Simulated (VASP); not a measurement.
# LiPb (R-3m) in VASP: settings compared

LiPb is run at these levels: PBEsol+D3(BJ), LDA, PBEsol; tasks: single point, relaxation of cell and atoms.

All numbers are computed with VASP 6.6.1; they aren't measurements. Logs are shortened: lines on timing, memory, paths and dates and some standing lists are left out, and cuts for length are marked.

**1. The cell of the first run**

The typed cell holds 2 atoms: a = 3.430 Å, b = 3.430 Å, c = 3.430 Å, α = 89.95°, β = 89.95°, γ = 89.95°.

**2. Single point, PBEsol+D3(BJ)**

Input file INCAR:

```
SYSTEM = LiPb
PREC = Accurate
ENCUT = 520
EDIFF = 1E-6
ISMEAR = -1
SIGMA = 0.1
LREAL = .FALSE.
LASPH = .TRUE.
NELM = 80
ALGO = Normal
ISIF = 2
LWAVE = .FALSE.
LCHARG = .TRUE.
GGA = PS
IVDW = 12
LELF = .TRUE.
LVHAR = .TRUE.
NBANDS = 16
```

Input file KPOINTS:

```
Automatic mesh
0
G
  9 9 9
  0 0 0
```

Input file POSCAR:

```
LiPb
1.0
    2.4242334176      1.3996302149      1.9818147739
   -2.4242334176      1.3996302149      1.9818147739
    0.0000000000     -2.7992652338      1.9818113812
Li Pb
1 1
Direct
    0.5000000000      0.5000000000      0.5000000000
    0.0000000000      0.0000000000      0.0000000000
```

Potentials or basis: VASP PAW PBE potentials, release 64 (Li_sv, Pb_d).

On the command line:

```sh
cat potpaw_PBE.64/Li_sv/POTCAR potpaw_PBE.64/Pb_d/POTCAR > POTCAR
mpirun -np 1 vasp_std > vasp.out
```

OUTCAR:

```text
SYSTEM = LiPb
   PREC = Accurate
   ENCUT = 520
   EDIFF = 1E-6
   ISMEAR = -1
   LREAL = .FALSE.
   LASPH = .TRUE.
   NELM = 80
   ISIF = 2
   GGA = PS
   IVDW = 12
 IVDW          = 12

 ion  position               nearest neighbor table
   1  0.500  0.500  0.500-   2 2.97   2 2.97   2 2.97   2 2.97   2 2.97   2 2.97   2 2.97   2 2.97

   2  0.000  0.000  0.000-   1 2.97   1 2.97   1 2.97   1 2.97   1 2.97   1 2.97   1 2.97   1 2.97

  LATTYP: Found a trigonal (rhomboedric) cell.
 ALAT       =     3.4297904017
 COS(alpha) =     0.0008200709

  Lattice vectors:

 A1 = (   2.4242334176,   1.3996302149,   1.9818147739)
 A2 = (  -2.4242334176,   1.3996302149,   1.9818147739)
 A3 = (   0.0000000000,  -2.7992652338,   1.9818113812)

Analysis of symmetry for initial positions (statically):
=====================================================================
 Subroutine PRICEL returns:
 Original cell was already a primitive cell.

 Routine SETGRP: Setting up the symmetry group for a
 trigonal (rhombohedral) supercell.

 Subroutine GETGRP returns: Found 12 space group operations
 (whereof 12 operations were pure point group operations)
 out of a pool of 12 trial point group operations.

The static configuration has the point symmetry D_3d.

Analysis of symmetry for dynamics (positions and initial velocities):
=====================================================================
 Subroutine PRICEL returns:
 Original cell was already a primitive cell.

 Routine SETGRP: Setting up the symmetry group for a
 trigonal (rhombohedral) supercell.

 Subroutine GETGRP returns: Found 12 space group operations
 (whereof 12 operations were pure point group operations)
 out of a pool of 12 trial point group operations.

The dynamic configuration has the point symmetry D_3d.

 Subroutine INISYM returns: Found 12 space group operations
 (whereof 12 operations are pure point group operations),
 and found     1 'primitive' translations

----------------------------------------------------------------------------------------

                                     Primitive cell

  volume of cell :      40.3462

  direct lattice vectors                    reciprocal lattice vectors
     2.424233418  1.399630215  1.981814774     0.206250766  0.119078800  0.168196200
    -2.424233418  1.399630215  1.981814774    -0.206250766  0.119078800  0.168196200
     0.000000000 -2.799265234  1.981811381     0.000000000 -0.238158007  0.168195911

  length of vectors
     3.429790402  3.429790402  3.429790402     0.291563202  0.291563202  0.291563202

  position of ions in fractional coordinates (direct lattice)
     0.500000000  0.500000000  0.500000000
     0.000000000  0.000000000  0.000000000

  ion indices of the primitive-cell ions
   primitive index   ion index
                 1           1
                 2           2

----------------------------------------------------------------------------------------

 KPOINTS: Automatic mesh

Automatic generation of k-mesh.
 Grid dimensions read from file:
 generate k-points for:    9    9    9

 Generating k-lattice:

  Cartesian coordinates                     Fractional coordinates (reciprocal lattice)
     0.022916752  0.013230978  0.018688467     0.111111111 -0.000000000  0.000000000
    -0.022916752  0.013230978  0.018688467    -0.000000000  0.111111111  0.000000000
     0.000000000 -0.026462001  0.018688435     0.000000000  0.000000000  0.111111111

  Length of vectors
     0.032395911  0.032395911  0.032395911

  Shift w.r.t. Gamma in fractional coordinates (k-lattice)
     0.000000000  0.000000000  0.000000000

 Subroutine IBZKPT returns following result:
 ===========================================

 Found     85 irreducible k-points:

 Following reciprocal coordinates:
            Coordinates               Weight
  0.000000  0.000000  0.000000      1.000000
  0.111111 -0.000000  0.000000      6.000000
  0.222222  0.000000  0.000000      6.000000
  0.333333 -0.000000 -0.000000      6.000000
  0.444444  0.000000  0.000000      6.000000
  0.111111  0.111111  0.000000      6.000000
[... 16 lines left out ...]
 -0.333333  0.333333  0.000000      6.000000
  0.444444  0.444444  0.000000      6.000000
 [... further k-points ...]
   k-points           NKPTS =     85   k-points in BZ     NKDIM =     85   number of bands    NBANDS=     16
   number of dos      NEDOS =    301   number of ions     NIONS =      2
   total plane-waves  NPLWV =  21952
   dimension x,y,z NGX =    28 NGY =   28 NGZ =   28
   dimension x,y,z NGXF=    56 NGYF=   56 NGZF=   56
   ions per type =               1   1
   NGX,Y,Z   is equivalent  to a cutoff of  13.57, 13.57, 13.57 a.u.
   NGXF,Y,Z  is equivalent  to a cutoff of  27.14, 27.14, 27.14 a.u.
 SYSTEM =  LiPb
   PREC   = accura    normal or accurate (medium, high low for compatibility)
   ISTART =      0    job   : 0-new  1-cont  2-samecut
   ICHARG =      2    charge: 1-file 2-atom 10-const
   ISPIN  =      1    spin polarized calculation?
   LNONCOLLINEAR =      F non collinear calculations
   LSORBIT =      F    spin-orbit coupling
   LASPH  =      T    aspherical Exc in radial PAW
   ENCUT  =  520.0 eV  38.22 Ry    6.18 a.u.   6.38  6.38  6.38*2*pi/ulx,y,z
   NELM   =     80;   NELMIN=  2; NELMDL= -5     # of ELM steps
   EDIFF  = 0.1E-05   stopping-criterion for ELM
   LREAL  =      F    real-space projection
[... 7 lines left out ...]
   TEBEG  =    0.0;   TEEND  =   0.0 temperature during run
   PSTRESS=    0.0 pullay stress
   NELECT =      17.0000    total number of electrons
   NUPDOWN=      -1.0000    fix difference up-down
   EMIN   =  10.00;   EMAX   =-10.00  energy-range for DOS
   EFERMI =   0.00;   METHOD = LEGACY
   ISMEAR =    -1;   SIGMA  =   0.10  broadening in eV -4-tet -1-fermi 0-gaus
   EFERMI_NEDOS =   21; number of points for ismear=-14 and -15
   IALGO  =     38    algorithm
   IMIX   =      4    mixing-type and parameters
     AMIX     =   0.40;   BMIX     =  1.00
     AMIX_MAG =   1.60;   BMIX_MAG =  1.00
  volume/ion in A,a.u.               =      20.17       136.13
  Fermi-wavevector in a.u.,A,eV,Ry     =   1.227318  2.319294 20.494578  1.506309
  Thomas-Fermi vector in A             =   2.362286
   LORBIT       =      0    0 simple, 1 ext, 2 COOP (PROOUT), +10 PAW based schemes
   GGA     = PS    functional components
   LHFCALC =     F    Hartree Fock is set to
   AEXX    =    0.0000 exact exchange contribution
   IVDW    =    12    specifies the selected vdW correction
   LEPSILON=     F    determine dielectric tensor
   LRPA    =     F    only Hartree local field effects (RPA)
 non-spin polarized calculation
  energy-cutoff  :      520.00
  volume of cell :       40.35
 maximum number of plane-waves:      1097
 NGX is ok and might be reduce to    28
   NGX = 13   NGY = 13   NGZ = 13

 number of electron      16.9999993 magnetization

 Free energy of the ion-electron system (eV)
  ---------------------------------------------------
  ext. energy  EPLUGINS =         0.00000000
  ---------------------------------------------------
  free energy    TOTEN  =        -6.53632969 eV

  energy without entropy =       -6.51389484  energy(sigma->0) =       -6.52511226

 E-fermi :   6.3716     XC(G=0):  -9.9734

 val. band max:        6.2346361887   @ k =   0.2222   0.2222   0.2222
 cond. band min:       6.3724192520   @ k =  -0.3333   0.2222   0.0000
 fundamental gap:      0.1377830634
 Fermi energy:         6.3716328402

 k-point     1 :       0.0000    0.0000    0.0000
  band No.  band energies     occupation
      1     -39.6533      2.00000
      2     -10.6499      2.00000
      3     -10.6499      2.00000
      4     -10.3180      2.00000
      5     -10.3180      2.00000
      6     -10.3177      2.00000
[... 8 lines left out ...]
     15      20.0231      0.00000
     16      20.0231      0.00000

 k-point     2 :       0.1111   -0.0000    0.0000
  band No.  band energies     occupation
      1     -39.6532      2.00000
      2     -10.6475      2.00000
      3     -10.6166      2.00000
      4     -10.3305      2.00000
      5     -10.3303      2.00000
      6     -10.3169      2.00000
[... 8 lines left out ...]
     15      19.2053      0.00000
     16      19.4743      0.00000

 k-point     3 :       0.2222    0.0000    0.0000
  band No.  band energies     occupation
      1     -39.6527      2.00000
      2     -10.6414      2.00000
      3     -10.5331      2.00000
      4     -10.3618      2.00000
      5     -10.3615      2.00000
      6     -10.3141      2.00000
[... 8 lines left out ...]
     15      17.4111      0.00000
     16      18.7939      0.00000

 k-point     4 :       0.3333   -0.0000   -0.0000
  band No.  band energies     occupation
      1     -39.6520      2.00000
      2     -10.6344      2.00000
      3     -10.4396      2.00000
      4     -10.3969      2.00000
      5     -10.3967      2.00000
      6     -10.3110      2.00000
[... 8 lines left out ...]
     15      17.0034      0.00000
     16      17.4986      0.00000

 k-point     5 :       0.4444    0.0000    0.0000
  band No.  band energies     occupation
      1     -39.6516      2.00000
      2     -10.6298      2.00000
      3     -10.4197      2.00000
      4     -10.4194      2.00000
      5     -10.3797      2.00000
      6     -10.3089      2.00000
[... 8 lines left out ...]
     15      16.4077      0.00000
     16      16.5226      0.00000

 k-point     6 :       0.1111    0.1111    0.0000
  band No.  band energies     occupation
      1     -39.6530      2.00000
      2     -10.6299      2.00000
      3     -10.5980      2.00000
      4     -10.3433      2.00000
      5     -10.3299      2.00000
      6     -10.3285      2.00000
[... 8 lines left out ...]
     15      18.7986      0.00000
     16      19.2232      0.00000

 k-point     7 :       0.2222    0.1111    0.0000
  band No.  band energies     occupation
      1     -39.6525      2.00000
      2     -10.6183      2.00000
      3     -10.5189      2.00000
      4     -10.3757      2.00000
      5     -10.3603      2.00000
      6     -10.3262      2.00000
[... 8 lines left out ...]
     15      17.3653      0.00000
     16      18.4953      0.00000

 k-point     8 :       0.3333    0.1111   -0.0000
  band No.  band energies     occupation
      1     -39.6518      2.00000
      2     -10.6105      2.00000
      3     -10.4249      2.00000
      4     -10.4121      2.00000
      5     -10.3952      2.00000
      6     -10.3229      2.00000
[... 8 lines left out ...]
     15      17.1271      0.00000
     16      18.9205      0.00000

 k-point     9 :       0.4444    0.1111   -0.0000
  band No.  band energies     occupation
      1     -39.6514      2.00000
      2     -10.6058      2.00000
      3     -10.4359      2.00000
      4     -10.4179      2.00000
      5     -10.3638      2.00000
      6     -10.3207      2.00000
[... 8 lines left out ...]
     15      16.8896      0.00000
     16      17.6872      0.00000
[... 172 lines left out ...]
 k-point    19 :      -0.2222    0.2222    0.0000
  band No.  band energies     occupation
      1     -39.6519      2.00000
      2     -10.5824      2.00000
      3     -10.4610      2.00000
      4     -10.4110      2.00000
      5     -10.3586      2.00000
      6     -10.3550      2.00000
[... 8 lines left out ...]
     15      17.5786      0.00000
     16      18.0592      0.00000

 k-point    20 :       0.3333    0.3333   -0.0000
  band No.  band energies     occupation
      1     -39.6506      2.00000
      2     -10.5329      2.00000
      3     -10.4941      2.00000
      4     -10.3879      2.00000
      5     -10.3854      2.00000
      6     -10.2940      2.00000
[... 8 lines left out ...]
     15      19.3212      0.00000
     16      19.5874      0.00000

 k-point    21 :       0.4444    0.3333    0.0000
  band No.  band energies     occupation
      1     -39.6502      2.00000
      2     -10.5233      2.00000
      3     -10.5181      2.00000
      4     -10.4085      2.00000
      5     -10.3836      2.00000
      6     -10.2355      2.00000
[... 8 lines left out ...]
     15      19.5661      0.00000
     16      19.5816      0.00000

 k-point    22 :      -0.4444    0.3333   -0.0000
  band No.  band energies     occupation
      1     -39.6502      2.00000
      2     -10.5233      2.00000
      3     -10.5182      2.00000
      4     -10.4085      2.00000
      5     -10.3836      2.00000
      6     -10.2355      2.00000
[... 8 lines left out ...]
     15      19.5471      0.00000
     16      19.5887      0.00000

 k-point    23 :      -0.3333    0.3333    0.0000
  band No.  band energies     occupation
      1     -39.6506      2.00000
      2     -10.5328      2.00000
      3     -10.4940      2.00000
      4     -10.3880      2.00000
      5     -10.3853      2.00000
      6     -10.2940      2.00000
[... 8 lines left out ...]
     15      19.3121      0.00000
     16      19.5831      0.00000

 k-point    24 :       0.4444    0.4444    0.0000
  band No.  band energies     occupation
      1     -39.6497      2.00000
      2     -10.5521      2.00000
      3     -10.5020      2.00000
      4     -10.4054      2.00000
      5     -10.4050      2.00000
      6     -10.1779      2.00000
[... 8 lines left out ...]
     15      18.7130      0.00000
     16      18.9644      0.00000

 [... further k-points ...]

------------------------ aborting loop because EDIFF is reached ----------------------------------------

 Edisp (eV)   -0.70967

 E8    (eV) :    -0.4993

  FORCE on cell =-STRESS in cart. coord.  units (eV):
  Direction    XX          YY          ZZ          XY          YZ          ZX
  --------------------------------------------------------------------------------------
  -------------------------------------------------------------------------------------
  Total      -0.01646    -0.01646    -0.02813    -0.00000     0.00000    -0.00000
  in kB      -0.65368    -0.65368    -1.11697    -0.00000     0.00000    -0.00000
  external pressure =       -0.81 kB  Pullay stress =        0.00 kB

 VOLUME and BASIS-vectors are now :
 -----------------------------------------------------------------------------
  energy-cutoff  :      520.00
  volume of cell :       40.35
      direct lattice vectors                 reciprocal lattice vectors
     2.424233418  1.399630215  1.981814774     0.206250766  0.119078800  0.168196200
    -2.424233418  1.399630215  1.981814774    -0.206250766  0.119078800  0.168196200
     0.000000000 -2.799265234  1.981811381     0.000000000 -0.238158007  0.168195911

 POSITION                                       TOTAL-FORCE (eV/Angst)
 -----------------------------------------------------------------------------------
      0.00000     -0.00000      2.97272         0.000000     -0.000000     -0.000000
      0.00000      0.00000      0.00000        -0.000000      0.000000      0.000000
 -----------------------------------------------------------------------------------
    total drift:                               -0.000000     -0.000000      0.000000

  FREE ENERGIE OF THE ION-ELECTRON SYSTEM (eV)
  ---------------------------------------------------
  free  energy   TOTEN  =        -7.2459966019 eV

  energy  without entropy=       -7.2235617517  energy(sigma->0) =       -7.23477918
```

It took 33 s on 1 thread of AMD EPYC 7R13, shared host; peak memory 0.17 GiB.

Results:

- Free energy: -7.2460 eV
- Band gap on the k mesh: zero (an odd number of electrons rules out a gap without spin polarisation)
- Dispersion energy per atom: -0.355 eV

Caveat: the cutoff is under 1.25 times the usual one of these potentials, so pressure, stress and relaxed cells hold a basis-set (Pulay) error; the PAW data sets were made with another functional, which shifts forces and pressure a little; spin-orbit coupling is left out, which moves the levels of the heavy elements.

**3. Single point, LDA**

This run uses another cell than the first one, of 20.68 Å³/atom.

Input file INCAR:

```
PREC = Accurate
ENCUT = 520
EDIFF = 1E-6
ISMEAR = -1
SIGMA = 0.1
LREAL = F
LASPH = T
NELM = 60
ALGO = Normal
ISIF = 2
LWAVE = F
LCHARG = F
NBANDS = 16
```

Input file KPOINTS:

```
regular mesh
0
Gamma
  9 9 9
```

Input file POSCAR:

```
LiPb
1.0
    2.4449280343      1.4115782445      1.9977523932
   -2.4449280343      1.4115782445      1.9977523932
    0.0000000000     -2.8231613317      1.9977489715
Li Pb
1 1
Direct
    0.5000000000      0.5000000000      0.5000000000
    0.0000000000      0.0000000000      0.0000000000
```

Potentials or basis: VASP PAW LDA potentials, release 64 (Li_sv, Pb_d).

On the command line:

```sh
cat potpaw_LDA.64/Li_sv/POTCAR potpaw_LDA.64/Pb_d/POTCAR > POTCAR
mpirun -np 1 vasp_std > vasp.out
```

It took 31 s on 1 thread of AMD EPYC 7R13, shared host; peak memory 0.15 GiB.

Results (log left out):

```
Free energy            : -6.9690 eV
Band gap on the k mesh : zero (an odd number of electrons rules out a gap without spin polarisation)
```

Levels at points of the mesh, in eV from the Fermi level:
```tsv
k point	band 6	band 7	band 8	band 9	band 10	band 11	band 12	band 13
(0.00, 0.00, 0.00)	-16.69	-10.94	2.24	2.24	2.24	6.07	6.67	6.67
```

Caveat: the cutoff is under 1.25 times the usual one of these potentials, so pressure, stress and relaxed cells hold a basis-set (Pulay) error; spin-orbit coupling is left out, which moves the levels of the heavy elements.

**4. Single point, PBEsol**

This run uses another cell than the first one, of 21.64 Å³/atom.

Input file INCAR:

```
SYSTEM = LiPb
ALGO     = Normal         ! electronic algorithm
EDIFF    = 1E-6           ! SCF threshold, eV
ENCUT    = 520            ! plane-wave cutoff, eV
GGA      = PS             ! functional
ISIF     = 2              ! what is computed and relaxed
ISMEAR   = -1             ! smearing method
LASPH    = .True.         ! aspherical terms in the spheres
LCHARG   = .False.        ! write CHGCAR
LREAL    = .False.        ! projectors in reciprocal space
LWAVE    = .False.        ! write WAVECAR
NBANDS   = 16             ! bands
NELM     = 80             ! most SCF steps
PREC     = Accurate       ! precision mode
SIGMA    = 0.1            ! smearing width, eV
```

Input file KPOINTS:

```
k-points
0
Gamma
  9 9 9
  0 0 0
```

Input file POSCAR:

```
LiPb
1.0
    2.4825584301      1.4333041397      2.0274556419
   -2.4825584301      1.4333041397      2.0274556419
    0.0000000000     -2.8666131940      2.0274521675
Li Pb
1 1
Direct
    0.5000000000      0.5000000000      0.5000000000
    0.0000000000      0.0000000000      0.0000000000
```

Potentials or basis: VASP PAW PBE potentials, release 64 (Li_sv, Pb_d).

On the command line:

```sh
cat potpaw_PBE.64/Li_sv/POTCAR potpaw_PBE.64/Pb_d/POTCAR > POTCAR
mpirun -np 1 vasp_std > vasp.out
```

Run time: 34 s. Hardware: 1 thread of AMD EPYC 7R13, shared host; peak memory 0.16 GiB.

Results (log left out):

* Free energy: -6.5620 eV
* Band gap on the k mesh: zero (an odd number of electrons rules out a gap without spin polarisation)

Levels at points of the mesh, in eV from the Fermi level:
```tsv
k point	band 7	band 8	band 9	band 10	band 11	band 12
(0.00, 0.00, 0.00)	-10.68	2.25	2.25	2.25	5.61	6.46
```

Caveat: the cutoff is under 1.25 times the usual one of these potentials, so pressure, stress and relaxed cells hold a basis-set (Pulay) error; the PAW data sets were made with another functional, which shifts forces and pressure a little; spin-orbit coupling is left out, which moves the levels of the heavy elements.

(Continued in part 2 of 2.)

The gap in the log of VASP goes by the Fermi energy; the results here count the filled bands.